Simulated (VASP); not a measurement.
# LuBPd3 (Pm-3m) in VASP: notebook

LuBPd3 is run at these levels: r2SCAN; tasks: single point.

All numbers are computed with VASP 6.6.1; they aren't measurements. Logs are shortened: lines on timing, memory, paths and dates and some standing lists are left out, and cuts for length are marked.

**1. The cell of the first run**

Symmetry: Pm-3m, No. 221, cubic system. The conventional cell has a = 4.090 Å, b = 4.090 Å, c = 4.090 Å, α = 90.00°, β = 90.00°, γ = 90.00°. Lu (site symmetry m-3m) has 12 Pd at 2.89 Å and 8 B at 3.54 Å within 3.8 Å. Within 2.7 Å of B (site symmetry m-3m) lie 6 Pd at 2.04 Å. Pd (site symmetry 4/mmm) has 2 B at 2.04 Å within 2.7 Å.

**2. Single point, r2SCAN**

The input, POSCAR:

```
LuBPd3
1.0
    4.0900000000      0.0000000000      0.0000000000
    0.0000000000      4.0900000000      0.0000000000
    0.0000000000      0.0000000000      4.0900000000
Lu B Pd
1 1 3
Direct
    0.0000000000      0.0000000000      0.0000000000
    0.5000000000      0.5000000000      0.5000000000
    0.0000000000      0.5000000000      0.5000000000
    0.5000000000      0.0000000000      0.5000000000
    0.5000000000      0.5000000000      0.0000000000
```

The input, INCAR.step1:

```
SYSTEM = LuBPd3
PREC     = Accurate       ! precision mode
ENCUT    = 520            ! plane-wave cutoff, eV
ISMEAR   = 1              ! smearing method
SIGMA    = 0.3            ! smearing width, eV
LREAL    = .False.        ! projectors in reciprocal space
LASPH    = .True.         ! aspherical terms in the spheres
NELM     = 100            ! most SCF steps
NBANDS   = 37             ! bands
GGA      = PE             ! functional
ALGO     = Normal         ! electronic algorithm
EDIFF    = 1E-4           ! SCF threshold, eV
LWAVE    = .True.         ! write WAVECAR
LCHARG   = .False.        ! write CHGCAR
```

The input, INCAR.step2:

```
SYSTEM = LuBPd3
PREC     = Accurate       ! precision mode
ENCUT    = 520            ! plane-wave cutoff, eV
EDIFF    = 1E-7           ! SCF threshold, eV
ISMEAR   = 1              ! smearing method
SIGMA    = 0.3            ! smearing width, eV
LREAL    = .False.        ! projectors in reciprocal space
LASPH    = .True.         ! aspherical terms in the spheres
NELM     = 100            ! most SCF steps
ALGO     = Normal         ! electronic algorithm
ISIF     = 2              ! what is computed and relaxed
LWAVE    = .False.        ! write WAVECAR
LCHARG   = .False.        ! write CHGCAR
METAGGA  = R2SCAN         ! meta-GGA
LMIXTAU  = .True.       
NBANDS   = 37             ! bands
ISTART   = 1
```

The input, KPOINTS:

```
regular mesh
0
Gamma
  5 5 5
  0 0 0
```

Potentials or basis: VASP PAW PBE potentials, release 64 (Lu, B, Pd).

The run is started by

```bash
$ cat potpaw_PBE.64/Lu/POTCAR potpaw_PBE.64/B/POTCAR potpaw_PBE.64/Pd/POTCAR > POTCAR
$ cp INCAR.step1 INCAR
$ mpirun -np 1 vasp_std > vasp.out
$ cp INCAR.step2 INCAR
$ mpirun -np 1 vasp_std > vasp.out
```

OUTCAR:

```text
SYSTEM = LuBPd3
   PREC = Accurate
   ENCUT = 520
   EDIFF = 1E-7
   ISMEAR = 1
   LREAL = .False.
   LASPH = .True.
   NELM = 100
   ISIF = 2
   METAGGA = R2SCAN
   ISTART = 1

 ion  position               nearest neighbor table
   1  0.000  0.000  0.000-   3 2.89   4 2.89   5 2.89   3 2.89   4 2.89   3 2.89   5 2.89   3 2.89
                             4 2.89   5 2.89   4 2.89   5 2.89
   2  0.500  0.500  0.500-   3 2.04   4 2.04   5 2.04   5 2.04   4 2.04   3 2.04
   3  0.000  0.500  0.500-   2 2.04   2 2.04   4 2.89   5 2.89   1 2.89   5 2.89   1 2.89   4 2.89
                             1 2.89   1 2.89   4 2.89   5 2.89   5 2.89   4 2.89
   4  0.500  0.000  0.500-   2 2.04   2 2.04   3 2.89   5 2.89   1 2.89   5 2.89   1 2.89   3 2.89
                             5 2.89   5 2.89   1 2.89   3 2.89   1 2.89   3 2.89
   5  0.500  0.500  0.000-   2 2.04   2 2.04   3 2.89   4 2.89   1 2.89   3 2.89   4 2.89   1 2.89
                             4 2.89   4 2.89   1 2.89   3 2.89   3 2.89   1 2.89

  LATTYP: Found a simple cubic cell.
 ALAT       =     4.0900000000

  Lattice vectors:

 A1 = (   4.0900000000,   0.0000000000,   0.0000000000)
 A2 = (   0.0000000000,   4.0900000000,   0.0000000000)
 A3 = (   0.0000000000,   0.0000000000,   4.0900000000)

Analysis of symmetry for initial positions (statically):
=====================================================================
 Subroutine PRICEL returns:
 Original cell was already a primitive cell.

 Routine SETGRP: Setting up the symmetry group for a
 simple cubic supercell.

 Subroutine GETGRP returns: Found 48 space group operations
 (whereof 48 operations were pure point group operations)
 out of a pool of 48 trial point group operations.

The static configuration has the point symmetry O_h .

Analysis of symmetry for dynamics (positions and initial velocities):
=====================================================================
 Subroutine PRICEL returns:
 Original cell was already a primitive cell.

 Routine SETGRP: Setting up the symmetry group for a
 simple cubic supercell.

 Subroutine GETGRP returns: Found 48 space group operations
 (whereof 48 operations were pure point group operations)
 out of a pool of 48 trial point group operations.

The dynamic configuration has the point symmetry O_h .

 Subroutine INISYM returns: Found 48 space group operations
 (whereof 48 operations are pure point group operations),
 and found     1 'primitive' translations

----------------------------------------------------------------------------------------

                                     Primitive cell

  volume of cell :      68.4179

  direct lattice vectors                    reciprocal lattice vectors
     4.090000000  0.000000000  0.000000000     0.244498778  0.000000000  0.000000000
     0.000000000  4.090000000  0.000000000     0.000000000  0.244498778  0.000000000
     0.000000000  0.000000000  4.090000000     0.000000000  0.000000000  0.244498778

  length of vectors
     4.090000000  4.090000000  4.090000000     0.244498778  0.244498778  0.244498778

  position of ions in fractional coordinates (direct lattice)
     0.000000000  0.000000000  0.000000000
     0.500000000  0.500000000  0.500000000
     0.000000000  0.500000000  0.500000000
     0.500000000  0.000000000  0.500000000
     0.500000000  0.500000000  0.000000000

  ion indices of the primitive-cell ions
   primitive index   ion index
                 1           1
                 2           2
                 3           3
                 4           4
                 5           5

----------------------------------------------------------------------------------------

 KPOINTS: regular mesh

Automatic generation of k-mesh.
 Grid dimensions read from file:
 generate k-points for:    5    5    5

 Generating k-lattice:

  Cartesian coordinates                     Fractional coordinates (reciprocal lattice)
     0.048899756  0.000000000  0.000000000     0.200000000  0.000000000  0.000000000
     0.000000000  0.048899756  0.000000000     0.000000000  0.200000000  0.000000000
     0.000000000  0.000000000  0.048899756     0.000000000  0.000000000  0.200000000

  Length of vectors
     0.048899756  0.048899756  0.048899756

  Shift w.r.t. Gamma in fractional coordinates (k-lattice)
     0.000000000  0.000000000  0.000000000

 Subroutine IBZKPT returns following result:
 ===========================================

 Found     10 irreducible k-points:

 Following reciprocal coordinates:
            Coordinates               Weight
  0.000000  0.000000  0.000000      1.000000
  0.200000  0.000000  0.000000      6.000000
  0.400000  0.000000  0.000000      6.000000
  0.200000  0.200000  0.000000     12.000000
  0.400000  0.200000  0.000000     24.000000
  0.400000  0.400000  0.000000     12.000000
  0.200000  0.200000  0.200000      8.000000
  0.400000  0.200000  0.200000     24.000000
  0.400000  0.400000  0.200000     24.000000
  0.400000  0.400000  0.400000      8.000000
   k-points           NKPTS =     10   k-points in BZ     NKDIM =     10   number of bands    NBANDS=     37
   number of dos      NEDOS =    301   number of ions     NIONS =      5
   total plane-waves  NPLWV =  27000
   dimension x,y,z NGX =    30 NGY =   30 NGZ =   30
   dimension x,y,z NGXF=    60 NGYF=   60 NGZF=   60
   ions per type =               1   1   3
   NGX,Y,Z   is equivalent  to a cutoff of  12.19, 12.19, 12.19 a.u.
   NGXF,Y,Z  is equivalent  to a cutoff of  24.39, 24.39, 24.39 a.u.
 SYSTEM =  LuBPd3
   PREC   = accura    normal or accurate (medium, high low for compatibility)
   ISTART =      1    job   : 0-new  1-cont  2-samecut
   ICHARG =      0    charge: 1-file 2-atom 10-const
   ISPIN  =      1    spin polarized calculation?
   LNONCOLLINEAR =      F non collinear calculations
   LSORBIT =      F    spin-orbit coupling
   LASPH  =      T    aspherical Exc in radial PAW
   ENCUT  =  520.0 eV  38.22 Ry    6.18 a.u.   7.60  7.60  7.60*2*pi/ulx,y,z
   NELM   =    100;   NELMIN=  2; NELMDL=  0     # of ELM steps
   EDIFF  = 0.1E-06   stopping-criterion for ELM
   LREAL  =      F    real-space projection
   EDIFFG = 0.1E-05   stopping-criterion for IOM
   NSW    =      0    number of steps for IOM
   IBRION =     -1    ionic relax: 0-MD 1-quasi-New 2-CG
   NFREE  =      0    steps in history (QN), initial steepest desc. (CG)
   ISIF   =      2    stress and relaxation
   ISYM   =      2    0-nonsym 1-usesym 2-fastsym
   POTIM  = 0.5000    time-step for ionic-motion
   TEBEG  =    0.0;   TEEND  =   0.0 temperature during run
   PSTRESS=    0.0 pullay stress
   NELECT =      58.0000    total number of electrons
   NUPDOWN=      -1.0000    fix difference up-down
   EMIN   =  10.00;   EMAX   =-10.00  energy-range for DOS
   EFERMI =   0.00;   METHOD = LEGACY
   ISMEAR =     1;   SIGMA  =   0.30  broadening in eV -4-tet -1-fermi 0-gaus
   EFERMI_NEDOS =   21; number of points for ismear=-14 and -15
   IALGO  =     38    algorithm
   IMIX   =      4    mixing-type and parameters
     AMIX     =   0.40;   BMIX     =  1.00
     AMIX_MAG =   1.60;   BMIX_MAG =  1.00
  volume/ion in A,a.u.               =      13.68        92.34
  Fermi-wavevector in a.u.,A,eV,Ry     =   1.549390  2.927923 32.662289  2.400611
  Thomas-Fermi vector in A             =   2.654204
   LORBIT       =      0    0 simple, 1 ext, 2 COOP (PROOUT), +10 PAW based schemes
   METAGGA = R2SCAN    functional components
   LHFCALC =     F    Hartree Fock is set to
   AEXX    =    0.0000 exact exchange contribution
   IVDW    =     0    specifies the selected vdW correction
   LEPSILON=     F    determine dielectric tensor
   LRPA    =     F    only Hartree local field effects (RPA)
 non-spin polarized calculation
 Methfessel and Paxton  Order N= 1 SIGMA  =   0.30
  energy-cutoff  :      520.00
  volume of cell :       68.42
 maximum number of plane-waves:      1861
   NGX = 15   NGY = 15   NGZ = 15

 number of electron      58.0000037 magnetization

 Free energy of the ion-electron system (eV)
  ---------------------------------------------------
  ext. energy  EPLUGINS =         0.00000000
  ---------------------------------------------------
  free energy    TOTEN  =      -116.77036598 eV

  energy without entropy =     -116.77678940  energy(sigma->0) =     -116.77250712

 E-fermi :   9.4899     XC(G=0): -14.2550

 val. band max:        9.4432248164   @ k =   0.4000   0.2000   0.2000
 cond. band min:       9.7149642925   @ k =   0.2000   0.2000   0.0000
 fundamental gap:      0.2717394761
 Fermi energy:         9.4898981610

 k-point     1 :       0.0000    0.0000    0.0000
  band No.  band energies     occupation
      1     -48.9622      2.00000
      2     -18.9993      2.00000
      3     -18.9993      2.00000
      4     -18.9993      2.00000
      5      -2.7938      2.00000
      6       1.8629      2.00000
[... 29 lines left out ...]
     36      16.2629      0.00000
     37      16.4549      0.00000

 k-point     2 :       0.2000    0.0000    0.0000
  band No.  band energies     occupation
      1     -48.9617      2.00000
      2     -19.0238      2.00000
      3     -19.0016      2.00000
      4     -19.0016      2.00000
      5      -2.4672      2.00000
      6       2.2390      2.00000
[... 29 lines left out ...]
     36      15.5636      0.00000
     37      16.7715      0.00000

 k-point     3 :       0.4000    0.0000    0.0000
  band No.  band energies     occupation
      1     -48.9608      2.00000
      2     -19.0630      2.00000
      3     -19.0052      2.00000
      4     -19.0052      2.00000
      5      -1.7594      2.00000
      6       2.6353      2.00000
[... 29 lines left out ...]
     36      15.5740      0.00000
     37      16.0438      0.00000

 k-point     4 :       0.2000    0.2000    0.0000
  band No.  band energies     occupation
      1     -48.9612      2.00000
      2     -19.0281      2.00000
      3     -19.0188      2.00000
      4     -19.0037      2.00000
      5      -2.1484      2.00000
      6       2.5949      2.00000
[... 29 lines left out ...]
     36      14.9891     -0.00000
     37      16.7821      0.00000

 k-point     5 :       0.4000    0.2000    0.0000
  band No.  band energies     occupation
      1     -48.9605      2.00000
      2     -19.0588      2.00000
      3     -19.0226      2.00000
      4     -19.0071      2.00000
      5      -1.4431      2.00000
      6       2.4004      2.00000
[... 29 lines left out ...]
     36      14.5077     -0.00000
     37      16.4374      0.00000

 k-point     6 :       0.4000    0.4000    0.0000
  band No.  band energies     occupation
      1     -48.9600      2.00000
      2     -19.0531      2.00000
      3     -19.0496      2.00000
      4     -19.0102      2.00000
      5      -0.6951      2.00000
      6       2.0095      2.00000
[... 29 lines left out ...]
     36      14.3927     -0.00000
     37      17.2647      0.00000

 k-point     7 :       0.2000    0.2000    0.2000
  band No.  band energies     occupation
      1     -48.9609      2.00000
      2     -19.0323      2.00000
      3     -19.0183      2.00000
      4     -19.0183      2.00000
      5      -1.8398      2.00000
      6       2.8531      2.00000
[... 29 lines left out ...]
     36      16.0633      0.00000
     37      16.4914      0.00000

 k-point     8 :       0.4000    0.2000    0.2000
  band No.  band energies     occupation
      1     -48.9603      2.00000
      2     -19.0546      2.00000
      3     -19.0263      2.00000
      4     -19.0177      2.00000
      5      -1.1425      2.00000
      6       2.0938      2.00000
[... 29 lines left out ...]
     36      15.6562      0.00000
     37      16.1959      0.00000

 k-point     9 :       0.4000    0.4000    0.2000
  band No.  band energies     occupation
      1     -48.9599      2.00000
      2     -19.0490      2.00000
      3     -19.0449      2.00000
      4     -19.0207      2.00000
      5      -0.4176      2.00000
      6       1.6818      2.00000
[... 29 lines left out ...]
     36      14.8293     -0.00000
     37      16.7098      0.00000

 k-point    10 :       0.4000    0.4000    0.4000
  band No.  band energies     occupation
      1     -48.9597      2.00000
      2     -19.0426      2.00000
      3     -19.0373      2.00000
      4     -19.0373      2.00000
      5       0.2687      2.00000
      6       1.2832      2.00000
[... 29 lines left out ...]
     36      16.2519      0.00000
     37      16.2519      0.00000

------------------------ aborting loop because EDIFF is reached ----------------------------------------

  FORCE on cell =-STRESS in cart. coord.  units (eV):
  Direction    XX          YY          ZZ          XY          YZ          ZX
  --------------------------------------------------------------------------------------
  -------------------------------------------------------------------------------------
  Total       11.1205209     11.1205209     11.1205209      0.0000000      0.0000000     -0.0000000
  in kB      260.4148752    260.4148752    260.4148752      0.0000000      0.0000000     -0.0000000
  external PRESSURE =     260.4148752 kB  Pullay stress =       0.0000000 kB

 VOLUME and BASIS-vectors are now :
 -----------------------------------------------------------------------------
  energy-cutoff  :      520.00
  volume of cell :       68.42
      direct lattice vectors                 reciprocal lattice vectors
     4.090000000  0.000000000  0.000000000     0.244498778  0.000000000  0.000000000
     0.000000000  4.090000000  0.000000000     0.000000000  0.244498778  0.000000000
     0.000000000  0.000000000  4.090000000     0.000000000  0.000000000  0.244498778

 POSITION                                       TOTAL-FORCE (eV/Angst)
 -----------------------------------------------------------------------------------
      0.00000      0.00000      0.00000         0.000000      0.000000      0.000000
      2.04500      2.04500      2.04500         0.000000      0.000000      0.000000
      0.00000      2.04500      2.04500         0.000000      0.000000      0.000000
      2.04500      0.00000      2.04500         0.000000      0.000000      0.000000
      2.04500      2.04500      0.00000         0.000000      0.000000      0.000000
 -----------------------------------------------------------------------------------
    total drift:                               -0.000000      0.000000     -0.000000

  FREE ENERGIE OF THE ION-ELECTRON SYSTEM (eV)
  ---------------------------------------------------
  free  energy   TOTEN  =      -116.7703659809 eV

  energy  without entropy=     -116.7767894049  energy(sigma->0) =     -116.77250712
```

Wall time 94 s (1 thread of AMD EPYC 7R13 (Zen 3), shared host); peak memory 0.16 GiB.

Results:

| Property | Result |
| --- | --- |
| Free energy | -116.7704 eV |
| Pressure | 26.0 GPa |
| Band gap on the k mesh | zero (band 29 reaches 9.79 eV, above the bottom of band 30 at 7.51 eV) |

Levels at points of the mesh, in eV from the Fermi level:
```csv
k point,band 27,band 28,band 29,band 30,band 31,band 32
"(0.00, 0.00, 0.00)",-2.05,-1.98,-1.98,-1.98,2.42,2.42
```

Caveat: the PAW data sets were made with another functional, which shifts forces and pressure a little; spin-orbit coupling is left out, which moves the levels of the heavy elements.

**3. Single point, r2SCAN**

POSCAR is that of step 2.

The input, INCAR.step1:

```
PREC = Accurate
ENCUT = 520
ISMEAR = 1
SIGMA = 0.3
LREAL = False
LASPH = True
NELM = 100
NBANDS = 37
GGA = PE
ALGO = Normal
EDIFF = 1E-4
LWAVE = True
LCHARG = False
```

The input, INCAR.step2:

```
PREC = Accurate
ENCUT = 520
EDIFF = 1E-7
ISMEAR = 1
SIGMA = 0.3
LREAL = False
LASPH = True
NELM = 100
ALGO = Normal
ISIF = 2
LWAVE = False
LCHARG = True
METAGGA = R2SCAN
LMIXTAU = True
LELF = True
LVHAR = True
NBANDS = 37
ISTART = 1
```

The input, KPOINTS:

```
regular mesh
0
Gamma
  5 5 5
```

Potentials or basis: VASP PAW PBE potentials, release 64 (Lu, B, Pd).

The run is started by

```bash
$ cat potpaw_PBE.64/Lu/POTCAR potpaw_PBE.64/B/POTCAR potpaw_PBE.64/Pd/POTCAR > POTCAR
$ cp INCAR.step1 INCAR
$ mpirun -np 1 vasp_std > vasp.out
$ cp INCAR.step2 INCAR
$ mpirun -np 1 vasp_std > vasp.out
```

Wall time 1.9 min (1 thread of AMD EPYC 7R13 (Zen 3), shared host); peak memory 0.16 GiB.

The run converged. Its results:

- Free energy: -116.7704 eV
- Pressure: 26.0 GPa
- Band gap on the k mesh: zero (band 29 reaches 9.79 eV, above the bottom of band 30 at 7.51 eV)

Levels at points of the mesh, in eV from the Fermi level:
```csv
k point,band 27,band 28,band 29,band 30,band 31,band 32
"(0.00, 0.00, 0.00)",-2.05,-1.98,-1.98,-1.98,2.42,2.42
```

Caveat: the PAW data sets were made with another functional, which shifts forces and pressure a little; spin-orbit coupling is left out, which moves the levels of the heavy elements.
